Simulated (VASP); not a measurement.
# CrBrO (Pmmn) in VASP: single point with PBEsol

Aim: the single point of CrBrO with PBEsol.

Everything below comes from runs of VASP 6.6.1. Logs are shortened: lines on timing, memory, paths and dates and some standing lists are left out, and cuts for length are marked.

## (1) The cell of the first run

Symmetry: Pmmn, No. 59, orthorhombic system. Conventional cell: a = 3.232 Å, b = 3.863 Å, c = 8.360 Å, α = 90.00°, β = 90.00°, γ = 90.00°. Cr (site symmetry mm2) has 4 O at 1.98 to 2.01 Å and 2 Br at 2.44 Å within 2.6 Å. Within 3.3 Å of Br (site symmetry mm2) lie 2 Cr at 2.44 Å and 1 O at 2.97 Å and 2 Br at 3.23 Å. O (site symmetry mm2) has 4 Cr at 1.98 to 2.01 Å and 4 O at 2.59 Å within 2.6 Å.

## (2) Single point, PBEsol

File INCAR:

```
PREC = Accurate
ENCUT = 520
EDIFF = 1E-6
ISMEAR = 0
SIGMA = 0.01
LREAL = F
LASPH = T
NELM = 100
ALGO = Normal
ISIF = 2
LWAVE = F
LCHARG = T
GGA = PS
LELF = T
LVHAR = T
NBANDS = 34
```

File KPOINTS:

```
regular mesh
0
Gamma
  12 10 4
```

File POSCAR:

```
CrBrO
1.0
    3.2320000000      0.0000000000      0.0000000000
    0.0000000000      3.8630000000      0.0000000000
    0.0000000000      0.0000000000      8.3600000000
Cr Br O
2 2 2
Direct
    0.5000000000      0.5000000000      0.1020000000
    0.0000000000      0.0000000000      0.8980000000
    0.0000000000      0.5000000000      0.3200000000
    0.5000000000      0.0000000000      0.6800000000
    0.0000000000      0.5000000000      0.9650000000
    0.5000000000      0.0000000000      0.0350000000
```

Potentials or basis: VASP PAW PBE potentials, release 64 (Cr_pv, Br, O).

Started as:

```bash
> cat potpaw_PBE.64/Cr_pv/POTCAR potpaw_PBE.64/Br/POTCAR potpaw_PBE.64/O/POTCAR > POTCAR
> mpirun -np 1 vasp_std > vasp.out
```

OUTCAR:

```text
PREC = Accurate
   ENCUT = 520
   EDIFF = 1E-6
   ISMEAR = 0
   LREAL = F
   LASPH = T
   NELM = 100
   ISIF = 2
   GGA = PS

 ion  position               nearest neighbor table
   1  0.500  0.500  0.102-   5 1.98   5 1.98   6 2.01   6 2.01   3 2.44   3 2.44   2 3.04   2 3.04
                             2 3.04   2 3.04
   2  0.000  0.000  0.898-   6 1.98   6 1.98   5 2.01   5 2.01   4 2.44   4 2.44   1 3.04   1 3.04
                             1 3.04   1 3.04
   3  0.000  0.500  0.320-   1 2.44   1 2.44
   4  0.500  0.000  0.680-   2 2.44   2 2.44
   5  0.000  0.500  0.965-   1 1.98   1 1.98   2 2.01   2 2.01
   6  0.500  0.000  0.035-   2 1.98   2 1.98   1 2.01   1 2.01

  LATTYP: Found a simple orthorhombic cell.
 ALAT       =     3.2320000000
 B/A-ratio  =     1.1952351485
 C/A-ratio  =     2.5866336634

  Lattice vectors:

 A1 = (   3.2320000000,   0.0000000000,   0.0000000000)
 A2 = (   0.0000000000,   3.8630000000,   0.0000000000)
 A3 = (   0.0000000000,   0.0000000000,   8.3600000000)

Analysis of symmetry for initial positions (statically):
=====================================================================
 Subroutine PRICEL returns:
 Original cell was already a primitive cell.

 Routine SETGRP: Setting up the symmetry group for a
 simple orthorhombic supercell.

 Subroutine GETGRP returns: Found  8 space group operations
 (whereof  4 operations were pure point group operations)
 out of a pool of  8 trial point group operations.

The static configuration has the point symmetry C_2v.
 The point group associated with its full space group is D_2h.

Analysis of symmetry for dynamics (positions and initial velocities):
=====================================================================
 Subroutine PRICEL returns:
 Original cell was already a primitive cell.

 Routine SETGRP: Setting up the symmetry group for a
 simple orthorhombic supercell.

 Subroutine GETGRP returns: Found  8 space group operations
 (whereof  4 operations were pure point group operations)
 out of a pool of  8 trial point group operations.

The dynamic configuration has the point symmetry C_2v.
 The point group associated with its full space group is D_2h.

 Subroutine INISYM returns: Found  8 space group operations
 (whereof  4 operations are pure point group operations),
 and found     1 'primitive' translations

----------------------------------------------------------------------------------------

                                     Primitive cell

  volume of cell :     104.3764

  direct lattice vectors                    reciprocal lattice vectors
     3.232000000  0.000000000  0.000000000     0.309405941  0.000000000  0.000000000
     0.000000000  3.863000000  0.000000000     0.000000000  0.258866166  0.000000000
     0.000000000  0.000000000  8.360000000     0.000000000  0.000000000  0.119617225

  length of vectors
     3.232000000  3.863000000  8.360000000     0.309405941  0.258866166  0.119617225

  position of ions in fractional coordinates (direct lattice)
     0.500000000  0.500000000  0.102000000
     0.000000000  0.000000000  0.898000000
     0.000000000  0.500000000  0.320000000
     0.500000000  0.000000000  0.680000000
     0.000000000  0.500000000  0.965000000
     0.500000000  0.000000000  0.035000000

  ion indices of the primitive-cell ions
   primitive index   ion index
                 1           1
                 2           2
                 3           3
                 4           4
                 5           5
                 6           6

----------------------------------------------------------------------------------------

 KPOINTS: regular mesh

Automatic generation of k-mesh.
 Grid dimensions read from file:
 generate k-points for:   12   10    4

 Generating k-lattice:

  Cartesian coordinates                     Fractional coordinates (reciprocal lattice)
     0.025783828  0.000000000  0.000000000     0.083333333  0.000000000  0.000000000
     0.000000000  0.025886617  0.000000000     0.000000000  0.100000000  0.000000000
     0.000000000  0.000000000  0.029904306     0.000000000  0.000000000  0.250000000

  Length of vectors
     0.025783828  0.025886617  0.029904306

  Shift w.r.t. Gamma in fractional coordinates (k-lattice)
     0.000000000  0.000000000  0.000000000

 Subroutine IBZKPT returns following result:
 ===========================================

 Found    126 irreducible k-points:

 Following reciprocal coordinates:
            Coordinates               Weight
  0.000000  0.000000  0.000000      1.000000
  0.083333  0.000000  0.000000      2.000000
  0.166667  0.000000  0.000000      2.000000
  0.250000  0.000000  0.000000      2.000000
  0.333333  0.000000  0.000000      2.000000
  0.416667  0.000000  0.000000      2.000000
[... 16 lines left out ...]
  0.083333  0.300000  0.000000      4.000000
  0.166667  0.300000  0.000000      4.000000
 [... further k-points ...]
   k-points           NKPTS =    126   k-points in BZ     NKDIM =    126   number of bands    NBANDS=     34
   number of dos      NEDOS =    301   number of ions     NIONS =      6
   total plane-waves  NPLWV =  46080
   dimension x,y,z NGX =    24 NGY =   30 NGZ =   64
   dimension x,y,z NGXF=    48 NGYF=   60 NGZF=  128
   ions per type =               2   2   2
   NGX,Y,Z   is equivalent  to a cutoff of  12.34, 12.91, 12.73 a.u.
   NGXF,Y,Z  is equivalent  to a cutoff of  24.69, 25.82, 25.45 a.u.
 SYSTEM =  unknown system
   PREC   = accura    normal or accurate (medium, high low for compatibility)
   ISTART =      0    job   : 0-new  1-cont  2-samecut
   ICHARG =      2    charge: 1-file 2-atom 10-const
   ISPIN  =      1    spin polarized calculation?
   LNONCOLLINEAR =      F non collinear calculations
   LSORBIT =      F    spin-orbit coupling
   LASPH  =      T    aspherical Exc in radial PAW
   ENCUT  =  520.0 eV  38.22 Ry    6.18 a.u.   6.01  7.18 15.54*2*pi/ulx,y,z
   NELM   =    100;   NELMIN=  2; NELMDL= -5     # of ELM steps
   EDIFF  = 0.1E-05   stopping-criterion for ELM
   LREAL  =      F    real-space projection
   EDIFFG = 0.1E-04   stopping-criterion for IOM
   NSW    =      0    number of steps for IOM
   IBRION =     -1    ionic relax: 0-MD 1-quasi-New 2-CG
   NFREE  =      0    steps in history (QN), initial steepest desc. (CG)
   ISIF   =      2    stress and relaxation
   ISYM   =      2    0-nonsym 1-usesym 2-fastsym
   POTIM  = 0.5000    time-step for ionic-motion
   TEBEG  =    0.0;   TEEND  =   0.0 temperature during run
   PSTRESS=    0.0 pullay stress
   NELECT =      50.0000    total number of electrons
   NUPDOWN=      -1.0000    fix difference up-down
   EMIN   =  10.00;   EMAX   =-10.00  energy-range for DOS
   EFERMI =   0.00;   METHOD = LEGACY
   ISMEAR =     0;   SIGMA  =   0.01  broadening in eV -4-tet -1-fermi 0-gaus
   EFERMI_NEDOS =   21; number of points for ismear=-14 and -15
   IALGO  =     38    algorithm
   IMIX   =      4    mixing-type and parameters
     AMIX     =   0.40;   BMIX     =  1.00
     AMIX_MAG =   1.60;   BMIX_MAG =  1.00
  volume/ion in A,a.u.               =      17.40       117.39
  Fermi-wavevector in a.u.,A,eV,Ry     =   1.280946  2.420636 22.324737  1.640822
  Thomas-Fermi vector in A             =   2.413344
   LORBIT       =      0    0 simple, 1 ext, 2 COOP (PROOUT), +10 PAW based schemes
   GGA     = PS    functional components
   LHFCALC =     F    Hartree Fock is set to
   AEXX    =    0.0000 exact exchange contribution
   IVDW    =     0    specifies the selected vdW correction
   LEPSILON=     F    determine dielectric tensor
   LRPA    =     F    only Hartree local field effects (RPA)
 non-spin polarized calculation
 Gauss-broadening in eV      SIGMA  =   0.01
  energy-cutoff  :      520.00
  volume of cell :      104.38
 maximum number of plane-waves:      2868
   NGX = 13   NGY = 15   NGZ = 31

 number of electron      49.9999995 magnetization

 Free energy of the ion-electron system (eV)
  ---------------------------------------------------
  ext. energy  EPLUGINS =         0.00000000
  ---------------------------------------------------
  free energy    TOTEN  =       -40.04693920 eV

  energy without entropy =      -40.04572819  energy(sigma->0) =      -40.04633369

 E-fermi :   4.2284     XC(G=0):  -9.9959

 val. band max:        4.2281624385   @ k =   0.3333   0.1000   0.5000
 cond. band min:       4.2289702271   @ k =   0.4167   0.3000   0.5000
 fundamental gap:      0.0008077887
 Fermi energy:         4.2284432059

 k-point     1 :       0.0000    0.0000    0.0000
  band No.  band energies     occupation
      1     -39.4241      2.00000
      2     -39.3879      2.00000
      3     -39.3816      2.00000
      4     -39.3196      2.00000
      5     -39.3145      2.00000
      6     -39.2540      2.00000
[... 26 lines left out ...]
     33       7.9775      0.00000
     34       9.4587      0.00000

 k-point     2 :       0.0833    0.0000    0.0000
  band No.  band energies     occupation
      1     -39.4279      2.00000
      2     -39.3881      2.00000
      3     -39.3865      2.00000
      4     -39.3205      2.00000
      5     -39.3112      2.00000
      6     -39.2540      2.00000
[... 26 lines left out ...]
     33       8.1996      0.00000
     34       9.5775      0.00000

 k-point     3 :       0.1667    0.0000    0.0000
  band No.  band energies     occupation
      1     -39.4382      2.00000
      2     -39.4046      2.00000
      3     -39.3823      2.00000
      4     -39.3232      2.00000
      5     -39.3034      2.00000
      6     -39.2542      2.00000
[... 26 lines left out ...]
     33       8.7161      0.00000
     34       9.8517      0.00000

 k-point     4 :       0.2500    0.0000    0.0000
  band No.  band energies     occupation
      1     -39.4517      2.00000
      2     -39.4258      2.00000
      3     -39.3758      2.00000
      4     -39.3275      2.00000
      5     -39.2940      2.00000
      6     -39.2551      2.00000
[... 26 lines left out ...]
     33       9.3485      0.00000
     34      10.2010      0.00000

 k-point     5 :       0.3333    0.0000    0.0000
  band No.  band energies     occupation
      1     -39.4643      2.00000
      2     -39.4467      2.00000
      3     -39.3677      2.00000
      4     -39.3336      2.00000
      5     -39.2843      2.00000
      6     -39.2574      2.00000
[... 621 lines left out ...]
 k-point    22 :       0.0000    0.3000    0.0000
  band No.  band energies     occupation
      1     -39.4150      2.00000
      2     -39.3927      2.00000
      3     -39.3900      2.00000
      4     -39.3649      2.00000
      5     -39.2788      2.00000
      6     -39.2555      2.00000
[... 26 lines left out ...]
     33       9.9413      0.00000
     34      10.7924      0.00000

 k-point    23 :       0.0833    0.3000    0.0000
  band No.  band energies     occupation
      1     -39.4214      2.00000
      2     -39.3989      2.00000
      3     -39.3888      2.00000
      4     -39.3596      2.00000
      5     -39.2790      2.00000
      6     -39.2557      2.00000
[... 26 lines left out ...]
     33      10.1208      0.00000
     34      11.0156      0.00000

 k-point    24 :       0.1667    0.3000    0.0000
  band No.  band energies     occupation
      1     -39.4355      2.00000
      2     -39.4170      2.00000
      3     -39.3811      2.00000
      4     -39.3512      2.00000
      5     -39.2795      2.00000
      6     -39.2567      2.00000
[... 26 lines left out ...]
     33      10.3627      0.00000
     34      11.0684      0.00000

 [... further k-points ...]

------------------------ aborting loop because EDIFF is reached ----------------------------------------

  FORCE on cell =-STRESS in cart. coord.  units (eV):
  Direction    XX          YY          ZZ          XY          YZ          ZX
  --------------------------------------------------------------------------------------
  -------------------------------------------------------------------------------------
  Total       -0.4475109     -6.0011591     -3.0265803      0.0000000      0.0000000      0.0000000
  in kB       -6.8692895    -92.1177637    -46.4579935      0.0000000      0.0000000      0.0000000
  external PRESSURE =     -48.4816823 kB  Pullay stress =       0.0000000 kB

 VOLUME and BASIS-vectors are now :
 -----------------------------------------------------------------------------
  energy-cutoff  :      520.00
  volume of cell :      104.38
      direct lattice vectors                 reciprocal lattice vectors
     3.232000000  0.000000000  0.000000000     0.309405941  0.000000000  0.000000000
     0.000000000  3.863000000  0.000000000     0.000000000  0.258866166  0.000000000
     0.000000000  0.000000000  8.360000000     0.000000000  0.000000000  0.119617225

 POSITION                                       TOTAL-FORCE (eV/Angst)
 -----------------------------------------------------------------------------------
      1.61600      1.93150      0.85272         0.000000      0.000000     -1.215461
      0.00000      0.00000      7.50728         0.000000      0.000000      1.215461
      0.00000      1.93150      2.67520         0.000000      0.000000     -0.194370
      1.61600      0.00000      5.68480         0.000000      0.000000      0.194370
      0.00000      1.93150      8.06740         0.000000      0.000000     -0.274563
      1.61600      0.00000      0.29260         0.000000      0.000000      0.274563
 -----------------------------------------------------------------------------------
    total drift:                                0.000000      0.000000      0.000000

  FREE ENERGIE OF THE ION-ELECTRON SYSTEM (eV)
  ---------------------------------------------------
  free  energy   TOTEN  =       -40.0469391960 eV

  energy  without entropy=      -40.0457281931  energy(sigma->0) =      -40.04633369
```

It took 4.8 min on 1 thread of Intel Xeon Platinum 8488C (Sapphire Rapids), shared host; peak memory 0.49 GiB.

Results:

```yaml
Free_energy: -40.0469 eV
Pressure: -4.8 GPa
Largest_force: 1.215 eV/Å
Band_gap_on_the_k_mesh: zero (bands 25 and 26 overlap by 0.21 eV)
```

Forces on the atoms (eV/Å):
```
Cr   0.000  0.000 -1.215
Cr   0.000  0.000  1.215
Br   0.000  0.000 -0.194
Br   0.000  0.000  0.194
O    0.000  0.000 -0.275
O    0.000  0.000  0.275
```

Stress tensor (GPa, compression positive):
```
-0.69  0.00  0.00
 0.00 -9.21  0.00
 0.00  0.00 -4.65
```

Levels at points of the mesh, in eV from the Fermi level:
```tsv
k point	band 21	band 22	band 23	band 24	band 25	band 26	band 27	band 28	band 29	band 30
(0.00, 0.00, 0.00)	-2.52	-2.01	-0.96	-0.43	-0.11	-0.03	0.53	0.90	1.16	1.84
(0.50, 0.00, 0.00)	-2.42	-2.42	-0.04	-0.04	0.01	0.01	0.24	0.24	1.31	1.31
(0.00, 0.50, 0.00)	-2.32	-2.32	-0.46	-0.46	0.04	0.04	0.34	0.34	1.99	1.99
(0.50, 0.50, 0.00)	-3.49	-3.49	-0.41	-0.41	-0.15	-0.15	0.40	0.40	1.72	1.72
(0.00, 0.00, 0.50)	-2.40	-2.14	-0.96	-0.43	-0.10	-0.03	0.43	1.00	1.09	1.88
(0.50, 0.00, 0.50)	-2.41	-2.41	-0.07	-0.07	0.00	0.00	0.25	0.25	1.20	1.20
(0.00, 0.50, 0.50)	-2.32	-2.32	-0.46	-0.46	0.03	0.03	0.26	0.26	1.87	1.87
(0.50, 0.50, 0.50)	-3.42	-3.42	-0.43	-0.43	-0.10	-0.10	0.33	0.33	1.71	1.71
```

Caveat: the cell stands under tension; the PAW data sets were made with another functional, which shifts forces and pressure a little; this functional lacks dispersion, which binds the layers, so the pressure and a relaxed spacing across them are unreliable; the run has no spin polarisation; semilocal functionals often make such compounds metallic where correlation or magnetic order opens a gap, which also shifts bond lengths. With open d or f shells a metallic result of PBEsol can be an artefact of self-interaction; +U or a hybrid may open a gap.
